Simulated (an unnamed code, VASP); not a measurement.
# AlCdInS4: VASP beside the unnamed code

Wanted: the spread between two codes on one cell, functional and k mesh. Of the first pair: The structure shown is the start of the unnamed-code relaxation below; VASP solves that cell, so the two are compared at the walk's first step.

Program: the unnamed code. Level of theory: plane waves, with VASP 6.6.1 beside it; PBEsol with D3(BJ). Results are calculated unless marked as measured.

**1. Starting point**

The cell holds 7 atoms: 4 S, 1 Al, 1 Cd and 1 In. Cell: a = 3.899 Å, b = 3.899 Å, c = 24.528 Å, α = 90.0°, β = 90.0°, γ = 120.0°. It derives from AlCdInS4. As first built, before any earlier steps moved the atoms or strained the cell (in the runner's words): kind sheets cut from a layered crystal; sheets 1. Regions: layer 1, 1 atom (1 S); layer 2, 1 atom (1 S); layer 3, 1 atom (1 S); middle, 2 atoms (1 S and 1 Al); other layers, 2 atoms (1 Cd and 1 In). Vacuum lies along c.

**2. The unnamed code: relaxation, PBEsol with D3(BJ)**

The unnamed code runs on its default PAW (the set named soft_2) files.

The two programs are compared at the cell with which this relaxation starts, whose forces are those of its first step.

input.yaml

```yaml
crystal:
  lattice:
    - [3.898945909, 0.0, 0.0]
    - [-1.949472955, 3.376586205, 0.0]
    - [0.0, 0.0, 24.5280058214]
  atoms:
    - { symbol: S, position: [0.333333333, 0.666666667, 0.694227078] }
    - { symbol: Al, position: [0.0, 0.0, 0.658489226] }
    - { symbol: S, position: [0.0, 0.0, 0.569413499] }
    - { symbol: Cd, position: [0.333333333, 0.666666667, 0.510066907] }
    - { symbol: S, position: [0.666666667, 0.333333333, 0.451036796] }
    - { symbol: In, position: [0.666666667, 0.333333333, 0.353191562] }
    - { symbol: S, position: [0.333333333, 0.666666667, 0.305772922] }
kpoints:
  mp_grid: { grid: [6, 6, 1] }
scf:
  occupations: { method: fermi_dirac, width: 0.02 }
  n_extra_bands: 8
hamiltonian:
  xc: pbesol
  pseudopotentials: { kind: paw }
  dispersion: d3bj
output:
  forces: true
  write_potential: true
  volumetric_format: []
efield:
  axis: 3
  dipole_correction: true
relax:
  f_tol: 0.03
  max_steps: 45
  cell: { fix: [c, alpha, beta] }
```

Launch:

```console
> dft run input.yaml --threads 2 --pin off --max-ram 4096MiB --backend cpu --events-out ev --progress --plain --runs-dir out
```

Numbers of over 12 decimals in the logs are rounded to 6 here.

Log:

```text
scf.n_extra_bands = 8 over 30 filled bands (N_el = 60.0): the run solves 38 bands
Engine: dft, aarch64-unknown-linux-gnu
Pseudopotentials: kind: paw
Pseudopotential: S, paw, valence charge 6, recommended cutoff 420 eV (normal), S.paw
Pseudopotential: Al, paw, valence charge 3, recommended cutoff 420 eV (normal), Al.paw
Pseudopotential: Cd, paw, valence charge 20, recommended cutoff 420 eV (normal), Cd.paw
Pseudopotential: In, paw, valence charge 13, recommended cutoff 420 eV (normal), In.paw
Functional definition: PBEsol
  exchange = pbesol_x
  correlation = pbesol_c
Crystal: 7 atoms, lattice volume = 322.914 Å³
Basis set: ecut = 420 eV, 6393 PW (Γ), exchange–correlation on 54×54×360 points (8 copies of the dense FFT grid, shifted against one another)
Bands: 38, of which v1, the nominal top of the filled ones, is band 30 counted from 1 (29 counted from 0)
Symmetry: 6 space group operations
Space group: P3m1 (ITA 156), of the structure as read, at distance tolerance 6.9e-5 Å
k-points: 7 of 36 (time reversal used)
Non-local potential: S, projectors of the file, l = 0: 2, l = 1: 2, l = 2: 2
Non-local potential: Al, projectors of the file, l = 0: 2, l = 1: 2, l = 2: 1
Non-local potential: Cd, projectors of the file, l = 0: 3, l = 1: 2, l = 2: 2, l = 3: 1
Non-local potential: In, projectors of the file, l = 0: 2, l = 1: 2, l = 2: 2, l = 3: 2
PAW form: soft (Blöchl's): semilocal exchange-correlation on the pseudo side does not see the compensation charge
PAW frozen core: S, regenerated for the run's functional, and the local potential with it (the file was generated under x = pbe(κ = 0.804, μ = 0.219515), c = pbe(β = 0.066725))
PAW frozen core: Al, regenerated for the run's functional, and the local potential with it (the file was generated under x = pbe(κ = 0.804, μ = 0.219515), c = pbe(β = 0.066725))
PAW frozen core: Cd, regenerated for the run's functional, and the local potential with it (the file was generated under x = pbe(κ = 0.804, μ = 0.219515), c = pbe(β = 0.066725))
PAW frozen core: In, regenerated for the run's functional, and the local potential with it (the file was generated under x = pbe(κ = 0.804, μ = 0.219515), c = pbe(β = 0.066725))
PAW one-centre angular grid: S, 110 points (default); XC on 64 Gauss nodes
PAW one-centre angular grid: Al, 110 points (default); XC on 64 Gauss nodes
PAW one-centre angular grid: Cd, 590 points (default); XC on 64 Gauss nodes
PAW one-centre angular grid: In, 590 points (default); XC on 64 Gauss nodes
Initial density: superposition of atomic densities (neutral atoms: chi_scale 0, normalization atom), corrected by the library's trained network
Initial wavefunctions: pseudopotential atomic-orbital guess
Functional: x = pbesol(κ = 0.804, μ = 0.123457), c = pbesol(β = 0.046)
SCF iter   1: F=—  HF=-17779.918963 eV  |F-HF|=—  |Δ(HF+E_count)|=         —  Δρ=3.17e-3  dr2=4.73e-2  ethr=1.77e-3  p=0.020 e·Å  D=1.13e-2 V/Å  ΔV_dip=-0.28 eV  dr2_dipole=4.28e-7  V_vac-E_F(+/−)=4.60/4.87 eV  ⟨swp⟩=10.3  Hψ=1421  notcnv=0  defer=1
efield: sawtooth ramp at fractional position 0.9500 (placed from the atoms, in the widest stretch of the axis that holds none; the zero of the levels goes with the place), width 0.1000; the density the first Hamiltonian is built on has a dipole p = 0.020 e·Å; the dipole correction subtracts the counter field D = 1.13e-2 V/Å, which shifts the + side's vacuum level by -0.28 eV against the − side's; the planar-averaged density in the ramp window peaks in size at 3.3e-5 e/Å³
preconditioner: auto → Resta (q_TF=auto, 2.061 Å⁻¹)  ε∞=2.7  [insulator: Δε(μ)=0.773 eV  Ē_g=11.418 eV  σ=0.020 eV  W_gap=1.00  n_scr=58 (ndim 8)  ℏωp=14.9 eV  f_vac=0.484  D(μ)=0.00/eV (n_scr^D=0)  ε∞_Penn≈2.7  vacuum switching on, ρ_ref=9.5e-3 e/Å³]
SCF iter   2: F=—  HF=-17779.910457 eV  |F-HF|=—  |Δ(HF+E_count)|=   8.51e-3  Δρ=9.94e-4  dr2=4.95e-3  ethr=7.89e-5  p=0.018 e·Å  D=1.02e-2 V/Å  ΔV_dip=-0.25 eV  dr2_dipole=1.61e-4  V_vac-E_F(+/−)=4.72/4.97 eV  ⟨swp⟩=2.7  Hψ=510  notcnv=0  defer=23
SCF iter   3: F=—  HF=-17779.910435 eV  |F-HF|=—  |Δ(HF+E_count)|=   2.20e-5  Δρ=4.00e-4  dr2=1.74e-3  ethr=8.25e-6  p=0.011 e·Å  D=6.11e-3 V/Å  ΔV_dip=-0.15 eV  dr2_dipole=4.05e-4  V_vac-E_F(+/−)=4.81/4.96 eV  ⟨swp⟩=2.0  Hψ=451  notcnv=0  defer=23
SCF iter   4: F=—  HF=-17779.910438 eV  |F-HF|=—  |Δ(HF+E_count)|=   3.60e-6  Δρ=2.10e-4  dr2=2.47e-4  ethr=2.90e-6  p=0.016 e·Å  D=9.09e-3 V/Å  ΔV_dip=-0.22 eV  dr2_dipole=7.57e-5  V_vac-E_F(+/−)=4.79/5.02 eV  ⟨swp⟩=2.0  Hψ=323  notcnv=0  defer=23
SCF iter   5: F=—  HF=-17779.910525 eV  |F-HF|=—  |Δ(HF+E_count)|=   8.68e-5  Δρ=8.77e-5  dr2=3.57e-5  ethr=4.12e-7  p=0.014 e·Å  D=7.63e-3 V/Å  ΔV_dip=-0.19 eV  dr2_dipole=4.21e-6  V_vac-E_F(+/−)=4.82/5.01 eV  ⟨swp⟩=2.0  Hψ=305  notcnv=0  defer=23
[...]
SCF iter   5: F=—  HF=-17780.075272 eV  |F-HF|=—  |Δ(HF+E_count)|=   4.14e-6  Δρ=1.44e-5  dr2=2.58e-6  ethr=4.46e-8  p=0.014 e·Å  D=8.41e-3 V/Å  ΔV_dip=-0.21 eV  dr2_dipole=1.40e-6  V_vac-E_F(+/−)=4.57/4.78 eV  ⟨swp⟩=2.1  Hψ=350  notcnv=0
[...]
preconditioner: auto → Resta (q_TF=auto, 2.080 Å⁻¹)  ε∞=2.7  [insulator: Δε(μ)=1.076 eV  Ē_g=11.713 eV  σ=0.020 eV  W_gap=1.00  n_scr=58 (ndim 8)  ℏωp=15.3 eV  f_vac=0.488  D(μ)=0.00/eV (n_scr^D=0)  ε∞_Penn≈2.7  vacuum switching on, ρ_ref=1.0e-2 e/Å³]
SCF iter   2: F=—  HF=-17780.074041 eV  |F-HF|=—  |Δ(HF+E_count)|=   2.12e-4  Δρ=2.43e-5  dr2=4.03e-7  ethr=2.61e-9  p=0.014 e·Å  D=8.25e-3 V/Å  ΔV_dip=-0.20 eV  dr2_dipole=2.24e-11  V_vac-E_F(+/−)=4.57/4.78 eV  ⟨swp⟩=3.3  Hψ=592  notcnv=0
SCF iter   3: F=—  HF=-17780.074042 eV  |F-HF|=—  |Δ(HF+E_count)|=   3.23e-7  Δρ=6.95e-6  dr2=7.62e-8  ethr=6.71e-10  p=0.014 e·Å  D=8.26e-3 V/Å  ΔV_dip=-0.20 eV  dr2_dipole=1.08e-9  V_vac-E_F(+/−)=4.57/4.78 eV  ⟨swp⟩=2.0  Hψ=365  notcnv=0
SCF iter   4: F=—  HF=-17780.074042 eV  |F-HF|=—  |Δ(HF+E_count)|=   1.94e-8  Δρ=1.29e-6  dr2=1.31e-8  ethr=1.27e-10  p=0.014 e·Å  D=8.25e-3 V/Å  ΔV_dip=-0.20 eV  dr2_dipole=1.07e-9  V_vac-E_F(+/−)=4.57/4.78 eV  ⟨swp⟩=2.0  Hψ=382  notcnv=0
SCF iter   5: F=—  HF=-17780.074042 eV  |F-HF|=—  |Δ(HF+E_count)|=  1.67e-10  Δρ=5.34e-7  dr2=1.99e-9  ethr=2.18e-11  p=0.014 e·Å  D=8.26e-3 V/Å  ΔV_dip=-0.20 eV  dr2_dipole=5.12e-10  V_vac-E_F(+/−)=4.57/4.78 eV  ⟨swp⟩=2.1  Hψ=365  notcnv=0
SCF iter   6: F=—  HF=-17780.074042 eV  |F-HF|=—  |Δ(HF+E_count)|=  3.64e-10  Δρ=2.37e-7  dr2=5.12e-10  ethr=3.32e-12  p=0.014 e·Å  D=8.25e-3 V/Å  ΔV_dip=-0.20 eV  dr2_dipole=1.26e-10  V_vac-E_F(+/−)=4.57/4.78 eV  ⟨swp⟩=2.0  Hψ=304  notcnv=0
SCF iter   7: F=-17780.074042 eV  HF=-17780.074042 eV  |F-HF|=1.09e-11  |Δ(HF+E_count)|=  1.02e-10  Δρ=9.97e-8  dr2=5.97e-11  ethr=1.00e-12  p=0.014 e·Å  D=8.25e-3 V/Å  ΔV_dip=-0.20 eV  dr2_dipole=8.80e-12  V_vac-E_F(+/−)=4.57/4.78 eV  ⟨swp⟩=5.7  Hψ=1464  notcnv=0
SCF 5 converged in 7 iterations: F = -17780.074042 eV  dr2 = 5.97e-11
relax step   5: F+E_penalty+E_count = -17780.07404158 eV  Δ(F+E_penalty+E_count) = +1.230e-3 eV  max|allowed force component| = 8.785e-3 eV/Å  Δτ_max = 0.0000 Å  P = -0.016 GPa  Ω = 305.596 Å³  fix = [c, alpha, beta]  reactions: c -0.008 GPa  stress off target by 1.92e-2 GPa on what of the cell is left free  SCF on the basis re-selected at this cell (its energy is not comparable with the rows above)  (7 SCF iters)
basis re-selected at this cell: Δ(F+E_penalty+E_count) = +1.230e-3 eV, ΔP = -0.001 GPa vs the last step (what re-selecting the basis moved, of the pressure what is left beyond the Pulay correction that the steps carried, after the strain that the cell walked since its last selection, with what the two solves' SCF thresholds leave and, on support functions, any second-order correction that the steps lacked; it is no m [...]
SCF converged after 7 iterations
Free energy (F): -17780.074042 eV
Harris-Foulkes:  -17780.074042 eV  (|F-HF|=1.09e-11)
Internal energy: -17780.074042 eV  (E = F + TS)
E sigma→0 (E₀):  -17780.074042 eV
Fermi energy:    1.453643 eV
Dipole field:    D = 0.008250 V/Å  (p = 0.013933 e·Å, saw-weighted, corrected)
Work function:   Φ+ = 4.5737 eV   Φ− = 4.7760 eV
Levels:          The Fermi level and band energies are counted from a zero that moves with the ramp; work functions are not
--- Per-component energies (eV) ---
  E_band       = -919.534160
  E_kinetic    = 1200.661195
  E_local      = -43939.651885  (includes V_loc(G=0)·N_el)
  E_nonlocal   = 531.848992
  E_hartree    = 21428.304814
  E_xc         = -812.524324
  E_vxc        = -699.291448  (∫ρ·V_xc dr)
  E_paw        = -10892.067117  (= ΣΔE_a)
  E_vpaw       = -869.931023  (= ΣTr[D̂ρ^β])
  E_aug_tail   = 0.000041  (compensation charges beyond the density's cutoff)
  E_efield     = 0.000057  (sawtooth field / dipole correction)
  E_vefield    = 0.219557  (∫n·V_field dr)
  E_ewald      = 14704.101512
  E_disp       = -1.592124  (pairwise vdW)
  E_core_change = 0.844798  (= ΣΔE_core)
  E_smearing   = -0.000000  (= −TS)
  E_closure    = 0.000000  (closes the sum)
  Σ components = -17780.074042   (vs F -17780.074042, Δ=0.00e0)
--- Forces (eV/Å), atoms counted from 1 ---
  atom   1  S     -0.00000000     0.00000000     0.00646942
  atom   2  Al     0.00000000    -0.00000000    -0.00378426
  atom   3  S      0.00000000    -0.00000000    -0.00878424
  atom   4  Cd     0.00000000    -0.00000000     0.00092779
  atom   5  S     -0.00000000     0.00000000     0.00666710
  atom   6  In    -0.00000000     0.00000000    -0.00130005
  atom   7  S      0.00000000    -0.00000000    -0.00018981
  max |Σ_I F_I| component: 5.95e-6 eV/Å
--- Stress (GPa, compression-positive) ---
       -0.019162      -0.000000      -0.000000
       -0.000000      -0.019162      -0.000000
        0.000000       0.000000      -0.008199
  P = ⅓ Tr σ = -0.0155 GPa (-0.155 kbar)
--- Band table (eV; the first three rows and the last of 7) ---
  k-point 0: bands = [... 26 lower, 0.3073, 0.3073, 0.9052, 0.9052, 1.9811, 2.4514, 4.2933, 5.1530, ... 4 higher]
  k-point 1: bands = [... 26 lower, -0.6380, -0.0105, 0.0870, 0.8658, 2.8943, 3.3695, 4.5747, 5.0119, ... 4 higher]
  k-point 2: bands = [... 26 lower, -1.3906, -0.5996, -0.4967, 0.7851, 2.8226, 3.2204, 3.6930, 4.6344, ... 4 higher]
  k-point 6: bands = [... 26 lower, -1.6649, -1.0268, -0.6710, -0.5317, 3.6981, 4.0691, 4.5932, 4.8171, ... 4 higher]
--- Relaxed structure (4 steps of the walk, 4 accepted, 1 SCFs on fresh bases) ---
  F+E_penalty+E_count = -17780.07404158 eV   max|allowed force component| = 8.785e-3 eV/Å   (the final SCF, on the basis selected at the relaxed cell)
  cell:  # Å, volume = 305.5963 Å³
    - [3.792954, 2.808276745822801e-10, 0]
    - [-1.896477, 3.284795, 0]
    - [0, 0, 24.5280058214]
  atoms:
    - { symbol: S, position: [0.333333, 0.666667, 0.692569] }
    - { symbol: Al, position: [-4.211602578501577e-17, 4.00284492007602e-17, 0.655633] }
    - { symbol: S, position: [-4.218075703382768e-17, 4.002844920072442e-17, 0.567595] }
    - { symbol: Cd, position: [0.333333, 0.666667, 0.509699] }
    - { symbol: S, position: [0.666667, 0.333333, 0.452551] }
    - { symbol: In, position: [0.666667, 0.333333, 0.356212] }
    - { symbol: S, position: [0.333333, 0.666667, 0.307939] }
```

Wall time 18 s (2 threads of Arm Neoverse V2, shared host); peak memory 0.55 GiB.

Reading the cycles: dr2 is the Hartree energy of the density residual (eV), the measure of convergence; HF is the Harris–Foulkes estimate of the energy, which meets the free energy F at convergence.

(Continued in part 2 of 2.)

[Lines on the potential files, build, host, timing and source positions are cut from VASP's logs without a mark.]

[Logs are printed without paths, hosts, clocks, repeated set-up lines and the standing remarks that a program may print on its own settings, such as how far it seeks lower states.]

[Hosts, paths, dates, database ids (printed as entryN), source tags and the programs' standing remarks are cut or masked in the printed files.]

[VASP runs that did not converge can be left out without a line of their own.]
